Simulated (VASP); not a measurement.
# GaAg3 in VASP: notebook

GaAg3 is run at these levels: PBEsol; tasks: single point.

All numbers are computed with VASP 6.6.1; they aren't measurements. Logs are shortened: lines on timing, memory, paths and dates and some standing lists are left out, and cuts for length are marked.

## Step 1: The cell of the first run

Symmetry: P-6m2, No. 187, hexagonal system. The conventional cell has a = 2.938 Å, b = 2.938 Å, c = 9.116 Å, α = 90.00°, β = 90.00°, γ = 120.00°. Within 3.7 Å of Ga (site symmetry -6m2) lie 6 Ag at 2.78 Å and 6 Ga at 2.94 Å. Ag (site symmetry -6m2) has 12 Ag at 2.90 to 2.94 Å within 3.8 Å. Ag (site symmetry 3m) has 3 Ga at 2.78 Å and 9 Ag at 2.90 to 2.94 Å within 3.7 Å.

## Step 2: Single point, PBEsol

The input, INCAR:

```
SYSTEM = GaAg3
PREC     = Accurate       ! precision mode
ENCUT    = 520            ! plane-wave cutoff, eV
EDIFF    = 1E-6           ! SCF threshold, eV
ISMEAR   = 1              ! smearing method
SIGMA    = 0.05           ! smearing width, eV
LREAL    = .False.        ! projectors in reciprocal space
LASPH    = .True.         ! aspherical terms in the spheres
NELM     = 100            ! most SCF steps
ALGO     = Normal         ! electronic algorithm
ISIF     = 2              ! what is computed and relaxed
LWAVE    = .False.        ! write WAVECAR
LCHARG   = .False.        ! write CHGCAR
GGA      = PS             ! functional
NBANDS   = 31             ! bands
```

The input, KPOINTS:

```
regular mesh
0
Gamma
  13 13 4
  0 0 0
```

The input, POSCAR:

```
GaAg3
1.0
    2.9378700000      0.0000000000      0.0000000000
   -1.4689300000      2.5442700000      0.0000000000
    0.0000000000      0.0000000000      9.1161300000
Ga Ag
1 3
Direct
    0.6666666667      0.3333333333      0.0000000000
    0.6666666667      0.3333333333      0.5000000000
    0.3333333333      0.6666666667      0.2419200000
    0.3333333333      0.6666666667      0.7580800000
```

Potentials or basis: VASP PAW PBE potentials, release 64 (Ga_d, Ag).

Command:

```
$ cat potpaw_PBE.64/Ga_d/POTCAR potpaw_PBE.64/Ag/POTCAR > POTCAR
$ mpirun -np 1 vasp_std > vasp.out
```

OUTCAR:

```text
SYSTEM = GaAg3
   PREC = Accurate
   ENCUT = 520
   EDIFF = 1E-6
   ISMEAR = 1
   LREAL = .False.
   LASPH = .True.
   NELM = 100
   ISIF = 2
   GGA = PS

 ion  position               nearest neighbor table
   1  0.667  0.333  0.000-   3 2.78   4 2.78   3 2.78   4 2.78   3 2.78   4 2.78
   2  0.667  0.333  0.500-   3 2.90   4 2.90   3 2.90   4 2.90   3 2.90   4 2.90
   3  0.333  0.667  0.242-   1 2.78   1 2.78   1 2.78   2 2.90   2 2.90   2 2.90
   4  0.333  0.667  0.758-   1 2.78   1 2.78   1 2.78   2 2.90   2 2.90   2 2.90

  LATTYP: Found a hexagonal cell.
 ALAT       =     2.9378700000
 C/A-ratio  =     3.1029725618

  Lattice vectors:

 A1 = (   2.9378700000,   0.0000000000,   0.0000000000)
 A2 = (  -1.4689300000,   2.5442700000,   0.0000000000)
 A3 = (   0.0000000000,   0.0000000000,   9.1161300000)

Analysis of symmetry for initial positions (statically):
=====================================================================
 Subroutine PRICEL returns:
 Original cell was already a primitive cell.

 Routine SETGRP: Setting up the symmetry group for a
 hexagonal supercell.

 Subroutine GETGRP returns: Found 12 space group operations
 (whereof 12 operations were pure point group operations)
 out of a pool of 24 trial point group operations.

The static configuration has the point symmetry D_3h.

Analysis of symmetry for dynamics (positions and initial velocities):
=====================================================================
 Subroutine PRICEL returns:
 Original cell was already a primitive cell.

 Routine SETGRP: Setting up the symmetry group for a
 hexagonal supercell.

 Subroutine GETGRP returns: Found 12 space group operations
 (whereof 12 operations were pure point group operations)
 out of a pool of 24 trial point group operations.

The dynamic configuration has the point symmetry D_3h.

 Subroutine INISYM returns: Found 12 space group operations
 (whereof 12 operations are pure point group operations),
 and found     1 'primitive' translations

----------------------------------------------------------------------------------------

                                     Primitive cell

  volume of cell :      68.1407

  direct lattice vectors                    reciprocal lattice vectors
     2.937870000  0.000000000  0.000000000     0.340382658  0.196519355  0.000000000
    -1.468930000  2.544270000  0.000000000     0.000000000  0.393040047  0.000000000
     0.000000000  0.000000000  9.116130000     0.000000000  0.000000000  0.109695671

  length of vectors
     2.937870000  2.937867454  9.116130000     0.393039706  0.393040047  0.109695671

  position of ions in fractional coordinates (direct lattice)
     0.666666667  0.333333333  0.000000000
     0.666666667  0.333333333  0.500000000
     0.333333333  0.666666667  0.241920000
     0.333333333  0.666666667  0.758080000

  ion indices of the primitive-cell ions
   primitive index   ion index
                 1           1
                 2           2
                 3           3
                 4           4

----------------------------------------------------------------------------------------

 KPOINTS: regular mesh

Automatic generation of k-mesh.
 Grid dimensions read from file:
 generate k-points for:   13   13    4

 Generating k-lattice:

  Cartesian coordinates                     Fractional coordinates (reciprocal lattice)
     0.026183281  0.015116873  0.000000000     0.076923077  0.000000000  0.000000000
     0.000000000  0.030233850  0.000000000     0.000000000  0.076923077  0.000000000
     0.000000000  0.000000000  0.027423918     0.000000000  0.000000000  0.250000000

  Length of vectors
     0.030233824  0.030233850  0.027423918

  Shift w.r.t. Gamma in fractional coordinates (k-lattice)
     0.000000000  0.000000000  0.000000000

 Subroutine IBZKPT returns following result:
 ===========================================

 Found     63 irreducible k-points:

 Following reciprocal coordinates:
            Coordinates               Weight
  0.000000  0.000000  0.000000      1.000000
  0.076923  0.000000  0.000000      6.000000
  0.153846  0.000000  0.000000      6.000000
  0.230769  0.000000  0.000000      6.000000
  0.307692  0.000000  0.000000      6.000000
  0.384615  0.000000  0.000000      6.000000
[... 16 lines left out ...]
  0.076923  0.000000  0.250000     12.000000
  0.153846  0.000000  0.250000     12.000000
 [... further k-points ...]
   k-points           NKPTS =     63   k-points in BZ     NKDIM =     63   number of bands    NBANDS=     31
   number of dos      NEDOS =    301   number of ions     NIONS =      4
   total plane-waves  NPLWV =  40320
   dimension x,y,z NGX =    24 NGY =   24 NGZ =   70
   dimension x,y,z NGXF=    48 NGYF=   48 NGZF=  140
   ions per type =               1   3
   NGX,Y,Z   is equivalent  to a cutoff of  13.58, 13.58, 12.77 a.u.
   NGXF,Y,Z  is equivalent  to a cutoff of  27.16, 27.16, 25.53 a.u.
 SYSTEM =  GaAg3
   PREC   = accura    normal or accurate (medium, high low for compatibility)
   ISTART =      0    job   : 0-new  1-cont  2-samecut
   ICHARG =      2    charge: 1-file 2-atom 10-const
   ISPIN  =      1    spin polarized calculation?
   LNONCOLLINEAR =      F non collinear calculations
   LSORBIT =      F    spin-orbit coupling
   LASPH  =      T    aspherical Exc in radial PAW
   ENCUT  =  520.0 eV  38.22 Ry    6.18 a.u.   5.46  5.46 16.95*2*pi/ulx,y,z
   NELM   =    100;   NELMIN=  2; NELMDL= -5     # of ELM steps
   EDIFF  = 0.1E-05   stopping-criterion for ELM
   LREAL  =      F    real-space projection
   EDIFFG = 0.1E-04   stopping-criterion for IOM
   NSW    =      0    number of steps for IOM
   IBRION =     -1    ionic relax: 0-MD 1-quasi-New 2-CG
   NFREE  =      0    steps in history (QN), initial steepest desc. (CG)
   ISIF   =      2    stress and relaxation
   ISYM   =      2    0-nonsym 1-usesym 2-fastsym
   POTIM  = 0.5000    time-step for ionic-motion
   TEBEG  =    0.0;   TEEND  =   0.0 temperature during run
   PSTRESS=    0.0 pullay stress
   NELECT =      46.0000    total number of electrons
   NUPDOWN=      -1.0000    fix difference up-down
   EMIN   =  10.00;   EMAX   =-10.00  energy-range for DOS
   EFERMI =   0.00;   METHOD = LEGACY
   ISMEAR =     1;   SIGMA  =   0.05  broadening in eV -4-tet -1-fermi 0-gaus
   EFERMI_NEDOS =   21; number of points for ismear=-14 and -15
   IALGO  =     38    algorithm
   IMIX   =      4    mixing-type and parameters
     AMIX     =   0.40;   BMIX     =  1.00
     AMIX_MAG =   1.60;   BMIX_MAG =  1.00
  volume/ion in A,a.u.               =      17.04       114.96
  Fermi-wavevector in a.u.,A,eV,Ry     =   1.436124  2.713881 28.061375  2.062453
  Thomas-Fermi vector in A             =   2.555347
   LORBIT       =      0    0 simple, 1 ext, 2 COOP (PROOUT), +10 PAW based schemes
   GGA     = PS    functional components
   LHFCALC =     F    Hartree Fock is set to
   AEXX    =    0.0000 exact exchange contribution
   IVDW    =     0    specifies the selected vdW correction
   LEPSILON=     F    determine dielectric tensor
   LRPA    =     F    only Hartree local field effects (RPA)
 non-spin polarized calculation
 Methfessel and Paxton  Order N= 1 SIGMA  =   0.05
  energy-cutoff  :      520.00
  volume of cell :       68.14
 maximum number of plane-waves:      1882
 NGX is ok and might be reduce to    24
   NGX = 11   NGY = 11   NGZ = 33

 number of electron      46.0000020 magnetization

 Free energy of the ion-electron system (eV)
  ---------------------------------------------------
  ext. energy  EPLUGINS =         0.00000000
  ---------------------------------------------------
  free energy    TOTEN  =       -13.35413282 eV

  energy without entropy =      -13.35455542  energy(sigma->0) =      -13.35427368

 E-fermi :   7.9322     XC(G=0): -12.2364

 val. band max:        7.8865878546   @ k =   0.3846   0.0769   0.0000
 cond. band min:       7.9577848702   @ k =   0.3846   0.1538   0.2500
 fundamental gap:      0.0711970156
 Fermi energy:         7.9322000912

 k-point     1 :       0.0000    0.0000    0.0000
  band No.  band energies     occupation
      1      -7.1767      2.00000
      2      -7.1440      2.00000
      3      -7.1440      2.00000
      4      -6.9852      2.00000
      5      -6.9852      2.00000
      6      -2.4223      2.00000
[... 23 lines left out ...]
     30      22.3835      0.00000
     31      22.8144      0.00000

 k-point     2 :       0.0769    0.0000    0.0000
  band No.  band energies     occupation
      1      -7.1687      2.00000
      2      -7.1462      2.00000
      3      -7.1310      2.00000
      4      -6.9958      2.00000
      5      -6.9873      2.00000
      6      -2.2915      2.00000
[... 23 lines left out ...]
     30      21.5918      0.00000
     31      22.4746      0.00000

 k-point     3 :       0.1538    0.0000    0.0000
  band No.  band energies     occupation
      1      -7.1763      2.00000
      2      -7.1241      2.00000
      3      -7.0947      2.00000
      4      -7.0246      2.00000
      5      -6.9931      2.00000
      6      -1.9025      2.00000
[... 23 lines left out ...]
     30      20.4512      0.00000
     31      20.7884      0.00000

 k-point     4 :       0.2308    0.0000    0.0000
  band No.  band energies     occupation
      1      -7.2021      2.00000
      2      -7.0815      2.00000
      3      -7.0643      2.00000
      4      -7.0430      2.00000
      5      -7.0012      2.00000
      6      -1.2690      2.00000
[... 23 lines left out ...]
     30      19.1832      0.00000
     31      19.5066      0.00000

 k-point     5 :       0.3077    0.0000    0.0000
  band No.  band energies     occupation
      1      -7.2312      2.00000
      2      -7.1051      2.00000
      3      -7.0386      2.00000
      4      -7.0099      2.00000
      5      -6.9873      2.00000
      6      -0.4331      2.00000
[... 23 lines left out ...]
     30      18.9705      0.00000
     31      19.5326      0.00000
[... 542 lines left out ...]
     30      15.2161      0.00000
     31      15.5148      0.00000

 k-point    22 :       0.0000    0.0000    0.2500
  band No.  band energies     occupation
      1      -7.1767      2.00000
      2      -7.1440      2.00000
      3      -7.1440      2.00000
      4      -6.9852      2.00000
      5      -6.9852      2.00000
      6      -2.4040      2.00000
[... 23 lines left out ...]
     30      22.3413      0.00000
     31      22.7880      0.00000

 k-point    23 :       0.0769    0.0000    0.2500
  band No.  band energies     occupation
      1      -7.1687      2.00000
      2      -7.1462      2.00000
      3      -7.1310      2.00000
      4      -6.9958      2.00000
      5      -6.9873      2.00000
      6      -2.2744      2.00000
[... 23 lines left out ...]
     30      21.6350      0.00000
     31      22.3881      0.00000

 k-point    24 :       0.1538    0.0000    0.2500
  band No.  band energies     occupation
      1      -7.1763      2.00000
      2      -7.1241      2.00000
      3      -7.0947      2.00000
      4      -7.0246      2.00000
      5      -6.9931      2.00000
      6      -1.8886      2.00000
[... 23 lines left out ...]
     30      20.4644      0.00000
     31      21.1408      0.00000

 [... further k-points ...]

------------------------ aborting loop because EDIFF is reached ----------------------------------------

  FORCE on cell =-STRESS in cart. coord.  units (eV):
  Direction    XX          YY          ZZ          XY          YZ          ZX
  --------------------------------------------------------------------------------------
  -------------------------------------------------------------------------------------
  Total       -1.3400931     -1.3400930     -1.3579121     -0.0000026     -0.0000000      0.0000000
  in kB      -31.5093367    -31.5093354    -31.9283130     -0.0000619     -0.0000000      0.0000000
  external PRESSURE =     -31.6489950 kB  Pullay stress =       0.0000000 kB

 VOLUME and BASIS-vectors are now :
 -----------------------------------------------------------------------------
  energy-cutoff  :      520.00
  volume of cell :       68.14
      direct lattice vectors                 reciprocal lattice vectors
     2.937870000  0.000000000  0.000000000     0.340382658  0.196519355  0.000000000
    -1.468930000  2.544270000  0.000000000     0.000000000  0.393040047  0.000000000
     0.000000000  0.000000000  9.116130000     0.000000000  0.000000000  0.109695671

 POSITION                                       TOTAL-FORCE (eV/Angst)
 -----------------------------------------------------------------------------------
      1.46894      0.84809      0.00000         0.000000      0.000000      0.000000
      1.46894      0.84809      4.55807        -0.000000      0.000000      0.000000
      0.00000      1.69618      2.20537         0.000000     -0.000000      0.018068
      0.00000      1.69618      6.91076         0.000000     -0.000000     -0.018068
 -----------------------------------------------------------------------------------
    total drift:                                0.000007      0.000000      0.000000

  FREE ENERGIE OF THE ION-ELECTRON SYSTEM (eV)
  ---------------------------------------------------
  free  energy   TOTEN  =       -13.3541328172 eV

  energy  without entropy=      -13.3545554193  energy(sigma->0) =      -13.35427368
```

Run time: 1.7 min. Hardware: 1 thread of Intel Xeon Platinum 8488C (Sapphire Rapids), shared host; peak memory 0.26 GiB.

What came out:

| Quantity | Value |
| --- | --- |
| Free energy | -13.3541 eV |
| Pressure | -3.2 GPa |
| Largest force | 0.018 eV/Å |
| Band gap on the k mesh | zero (bands 23 and 24 overlap by 4.71 eV) |

Forces on the atoms (eV/Å):
```
Ga   0.000  0.000  0.000
Ag   0.000  0.000  0.000
Ag   0.000  0.000  0.018
Ag   0.000  0.000 -0.018
```

Caveat: the cell stands under tension; the PAW data sets were made with another functional, which shifts forces and pressure a little.

## Step 3: Single point, PBEsol

The input, INCAR:

```
SYSTEM = GaAg3
ALGO = Normal ; EDIFF = 1E-6
ENCUT = 520 ; GGA = PS
ISIF = 2 ; ISMEAR = 1
LASPH = .TRUE. ; LCHARG = .FALSE.
LREAL = .FALSE. ; LWAVE = .FALSE.
NBANDS = 31 ; NELM = 60
PREC = Accurate ; SIGMA = 0.05
```

The input, KPOINTS:

```
k-points
0
G
  13 13 4
  0 0 0
```

Edit POSCAR of step 2 so:

```diff
@@ -2,4 +2,4 @@
 1.0
-    2.9378700000      0.0000000000      0.0000000000
-   -1.4689300000      2.5442700000      0.0000000000
+    2.9378700000     -0.0440680500      0.0000000000
+   -1.5070940500      2.5663039500      0.0000000000
     0.0000000000      0.0000000000      9.1161300000
```

Potentials or basis: VASP PAW PBE potentials, release 64 (Ga_d, Ag).

Command:

```
$ cat potpaw_PBE.64/Ga_d/POTCAR potpaw_PBE.64/Ag/POTCAR > POTCAR
$ mpirun -np 1 vasp_std > vasp.out
```

Run time: 5.9 min. Hardware: 1 thread of Intel Xeon Platinum 8488C (Sapphire Rapids), shared host; peak memory 0.55 GiB.

Results (log left out):

```yaml
Free_energy: -13.3518 eV
Pressure: -3.2 GPa
Largest_force: 0.044 eV/Å
Band_gap_on_the_k_mesh: zero (bands 23 and 24 overlap by 4.71 eV)
```

Forces on the atoms (eV/Å):
```
Ga  -0.017 -0.004  0.000
Ag  -0.044 -0.002  0.000
Ag   0.031  0.003  0.012
Ag   0.031  0.003 -0.012
```

Stress tensor (GPa, compression positive):
```
-3.12  0.34  0.00
 0.34 -3.20  0.00
 0.00  0.00 -3.20
```

Levels at points of the mesh, in eV from the Fermi level:
```
           k point  band 20  band 21  band 22  band 23  band 24  band 25  band 26  band 27
(0.00, 0.00, 0.00)    -3.91    -3.83    -3.35    -3.30    -1.30     2.11    10.02    10.55
(0.00, 0.00, 0.50)    -3.81    -3.62    -3.36    -3.32    -3.29     4.76     5.83    10.88
```

Caveat: the cell stands under tension; the PAW data sets were made with another functional, which shifts forces and pressure a little.
